**SrTiO₃, cubic phase: three elastic constants, two functionals**

Of C11 and C44, each functional gets right the one that the other gets wrong. PBE gives C11 within 0.6 % but C44 10.3 % too low; r2SCAN gives C44 within 0.3 % but C11 11.6 % too high. Both miss C12, PBE by 4.8 % downwards and r2SCAN by 4.5 % upwards. The ratio C11/C44 hardly moves between them, 2.86 and 2.89, while experiment has 2.58.

**The measurement**

The values come from "Resonant ultrasound spectroscopic techniques for measurement of the elastic moduli of solids" (1993, doi:10.1016/0921-4526(93)90048-b). A small block of single crystal was made to ring, and its first 33 resonances were fitted with three constants: C11 (stretching along a cube axis with the sides held), C12 (the sideways stress this causes) and C44 (shear).

| quantity, as the paper describes it | measured | unit | conditions | method | source |
| --- | --- | --- | --- | --- | --- |
| elastic constant: C11 | 315.00 ± 0.63 (printed as 3.15 1e12 dyne/cm2) | GPa | room temperature | resonant ultrasound spectroscopy | this paper |
| elastic constant: C12 | 102.00 ± 0.71 (printed as 1.02 1e12 dyne/cm2) | GPa | room temperature | resonant ultrasound spectroscopy | this paper |
| elastic constant: C44 | 122.000 ± 0.012 (printed as 1.22 1e12 dyne/cm2) | GPa | room temperature | resonant ultrasound spectroscopy | this paper |

The errors are those of the fit, and all three are finer than the last printed figure, which is worth 1 GPa. The conventional ultrasound values that the paper cites make a better yardstick: 317 and 331 GPa for C11, 102 and 105 GPa for C12, 123 and 126 GPa for C44. The paper calls the agreement excellent; for judging a functional, the spread of 16 GPa in C11 still matters. The ratio C11/C44 is firmer, roughly 2.6 in all three sets. The paper warns that missed modes together with poorly parallel faces can put C11 or C12 off by 20 %, but the fit's rms error of 0.075 % and the cited sets speak against that here.

**The plan**

Elastic constants are second derivatives of the ground-state energy with respect to strain, so ordinary density functionals are the natural tool. PBE is the quick baseline, expected to make the cell too large and the crystal too soft. r2SCAN is expected to mend the cell, generally at a few times the cost. Elastic constants with LDA were also planned but did not finish in time, and the PBEsol run ended as not converged, so neither gives a value.

**The runs**

VASP 6.6.1 first relaxes the cell, then applies small strains and displacements in both directions (`IBRION = 6`, `NFREE = 2`) and reads the constants from the stresses. They stand under `TOTAL ELASTIC MODULI` in kBar, ten to the GPa: C11 at XX–XX, C12 at XX–YY, C44 at XY–XY.

Input file:

```
=== INCAR.step1 ===
PREC = Accurate ; ENCUT = 600
EDIFF = 1E-8 ; ISMEAR = 0
SIGMA = 0.03 ; LREAL = False
LASPH = True ; NELM = 80
ALGO = Normal ; ISIF = 3
LWAVE = False ; LCHARG = False
GGA = PE ; KPAR = 2
IBRION = 2 ; NSW = 40
EDIFFG = -0.002
=== INCAR.step2 ===
PREC = Accurate ; ENCUT = 600
EDIFF = 1E-8 ; ISMEAR = 0
SIGMA = 0.03 ; LREAL = False
LASPH = True ; NELM = 80
ALGO = Normal ; ISIF = 3
LWAVE = False ; LCHARG = False
GGA = PE ; KPAR = 2
IBRION = 6 ; NFREE = 2
POTIM = 0.015 ; NSW = 1
=== KPOINTS ===
regular mesh
0
Gamma
  8 8 8
=== POSCAR at the start ===
SrTiO3
1.0
    3.9402048290      0.0000000000      0.0000000000
    0.0000000000      3.9402048290      0.0000000000
    0.0000000000      0.0000000000      3.9402048290
  Sr              Ti              O
     1     1     3
Direct
     0.5000000000000000    0.5000000000000000    0.5000000000000000
     0.0000000000000000    0.0000000000000000    0.0000000000000000
     0.5000000000000000    0.0000000000000000    0.0000000000000000
     0.0000000000000000    0.5000000000000000    0.0000000000000000
     0.0000000000000000    0.0000000000000000    0.5000000000000000
=== PAW datasets ===
Sr_sv Ti_sv O (PBE set)
[the cell comes from an earlier relaxation]
```

Run as:

```
cp INCAR.step1 INCAR
mpirun -np 2 vasp_std > vasp.out
cp CONTCAR POSCAR
cp INCAR.step2 INCAR
mpirun -np 2 vasp_std > vasp.out
```

Printed output ([...] marks what is left out):

```
--- OSZICAR ---
[last line of the first step]
   3 F= -.40110354E+02 E0= -.40110354E+02  d E =-.380436E-05
--- OUTCAR ---
 Subroutine INISYM returns: Found 48 space group operations
 Found     35 irreducible k-points:
[...]
 TOTAL ELASTIC MODULI (kBar)
 Direction    XX          YY          ZZ          XY          YZ          ZX
 XX        3130.2800    971.1099    971.1099      0.0000      0.0000      0.0000
 YY         971.1099   3130.2800    971.1099     -0.0000     -0.0000      0.0000
 ZZ         971.1099    971.1099   3130.2800     -0.0000     -0.0000      0.0000
 XY           0.0000     -0.0000     -0.0000   1094.1462      0.0000      0.0000
 YZ           0.0000     -0.0000     -0.0000      0.0000   1094.1462      0.0000
 ZX           0.0000      0.0000      0.0000      0.0000      0.0000   1094.1462
[...]
```

The run used 8.8 min of wall time (17 min of CPU time) on 2 MPI ranks of Intel Xeon 6975P-C (Granite Rapids), shared host; peak memory 0.57 GiB.

For r2SCAN the functional and the starting cell change. The relaxation stops after one step because the cell was already relaxed; the large `d E` printed there is simply the whole energy, with no earlier step to subtract.

The input, as changes against the previous one (- removed, + added):

```diff
-INCAR.step1: GGA = PE
+INCAR.step1: LMIXTAU = T
+INCAR.step1: METAGGA = R2SCAN
-INCAR.step2: GGA = PE
+INCAR.step2: LMIXTAU = T
+INCAR.step2: METAGGA = R2SCAN
-POSCAR: 3.94020 0.00000 0.00000
-POSCAR: 0.00000 3.94020 0.00000
-POSCAR: 0.00000 0.00000 3.94020
+POSCAR: 3.91220 0.00000 0.00000
+POSCAR: 0.00000 3.91220 0.00000
+POSCAR: 0.00000 0.00000 3.91220
```

Command:

```
cp INCAR.step1 INCAR
mpirun -np 2 vasp_std > vasp.out
cp CONTCAR POSCAR
cp INCAR.step2 INCAR
mpirun -np 2 vasp_std > vasp.out
```

What it prints ([...] marks what is left out):

```
--- OSZICAR ---
[last line of the first step]
   1 F= -.63339143E+02 E0= -.63339143E+02  d E =-.633391E+02
--- OUTCAR ---
 Subroutine INISYM returns: Found 48 space group operations
 Found     35 irreducible k-points:
[...]
 TOTAL ELASTIC MODULI (kBar)
 Direction    XX          YY          ZZ          XY          YZ          ZX
 XX        3516.1025   1065.6251   1065.6251      0.0000     -0.0000     -0.0000
 YY        1065.6251   3516.1025   1065.6251     -0.0000      0.0000      0.0000
 ZZ        1065.6251   1065.6251   3516.1025     -0.0000      0.0000     -0.0000
 XY           0.0000     -0.0000     -0.0000   1216.7637      0.0000      0.0000
 YZ          -0.0000      0.0000      0.0000      0.0000   1216.7637      0.0000
 ZX          -0.0000      0.0000     -0.0000      0.0000      0.0000   1216.7637
[...]
```

It took 49 min of wall time (1.6 h of CPU time) on 2 MPI ranks of Intel Xeon Platinum 8488C (Sapphire Rapids), shared host; peak memory 0.56 GiB.

Both jobs fit on two ranks and in under 1 GiB of memory. They ran on different processors, so the times below give a scale and no verdict on cost.

| quantity | unit | measured | PBE: value, miss | r2SCAN: value, miss |
| --- | --- | --- | --- | --- |
| Elastic constant C11 | GPa | 315.00 ± 0.63 | 313.0, −2.0 (−0.6 %) | 351.6, +36.6 (+11.6 %) |
| Elastic constant C12 | GPa | 102.00 ± 0.71 | 97.1, −4.9 (−4.8 %) | 106.6, +4.6 (+4.5 %) |
| Elastic constant C44 | GPa | 122.000 ± 0.012 | 109.4, −12.6 (−10.3 %) | 121.7, −0.3 (−0.3 %) |
| CPU time of the runs behind the values | min |  | 17 (Xeon 6975P) | 93 (Xeon 8488C) |

**Weighing the misses**

Temperature comes first, since the runs have static nuclei. The paper finds that all three constants rise on cooling from room temperature, which it puts down to thermal contraction, and drop sharply only near the transition at 105 K. A static crystal should therefore be stiffer than the measured one; as I recall the temperature slopes from earlier ultrasound work, the rise is about 4 % for C12 and C44 and about twice that for C11. This covers most of r2SCAN's excess in C12 and more than half of its excess in C11 against this paper's value; against the highest cited value that excess is roughly 21 GPa, or 6 %, and none of it might be left. PBE's C11, so close to this paper's value, lies roughly 5 % below that highest one. The temperature shift also turns r2SCAN's match in C44 into a shortfall of a few per cent, and it makes every PBE miss larger.

The cell comes next. Against a median of database entries (3.905 Å, most without a stated temperature), PBE's volume is 2.7 % too large and r2SCAN's 0.6 %. With PBE's bulk modulus of 169.1 GPa, its excess amounts to a stretching pressure of roughly 5 GPa. As I recall, C11 of SrTiO₃ rises by roughly 10 GPa per GPa of pressure, C12 by 3 or 4 and C44 by only about 1. At the reference volume, then, PBE would probably overshoot C11 and C12 clearly and still fall short in C44. Its good C11 looks like a cancellation between an oversized cell and a lattice too stiff along the axes.

The outputs fit this in part. From PBE to r2SCAN, C11 rises by 38.6 GPa, about what the smaller cell alone would give; C44 rises by 12.3 GPa, more than the cell can account for. PBE and r2SCAN runs both held at 3.905 Å would separate the two effects.

What remains is the ratio, about a tenth too high at both levels. That the two levels agree on it is partly luck: with the recalled pressure slopes, PBE's ratio at the reference volume would be roughly a fifth too high. Relaxation of the atoms cannot be blamed: in this structure every atom sits on a centre of inversion, so a small uniform strain does not shift it within the cell. Thermal motion lowers C11 more than C44, but with the slopes recalled above that changes the ratio by only about 4 %, less than half of the excess. If that estimate holds, most of the excess is an error shared by both functionals. The paper's curves of C11 and C44 on cooling could already check the thermal part; only their direction is used here. Elastic constants from molecular dynamics at 300 K would test it from the computed side, though with classical nuclei they leave out the zero-point part.

**What carries over**

In other cubic perovskites of this symmetry the atoms again stay put under small strain, and C11 is again likely to respond to an error in the cell far more than C44. One well-matched constant is therefore weak evidence there too, and the ratio C11/C44 is worth checking beside it. The sizes of the misses do not carry over, least of all to crystals without a soft mode like the octahedral tilt that drives the 105 K transition here. Nor does the five-atom cubic cell serve for tilted or polar phases, such as SrTiO₃ itself below 105 K, where strain does move the atoms and their relaxation becomes part of the answer.
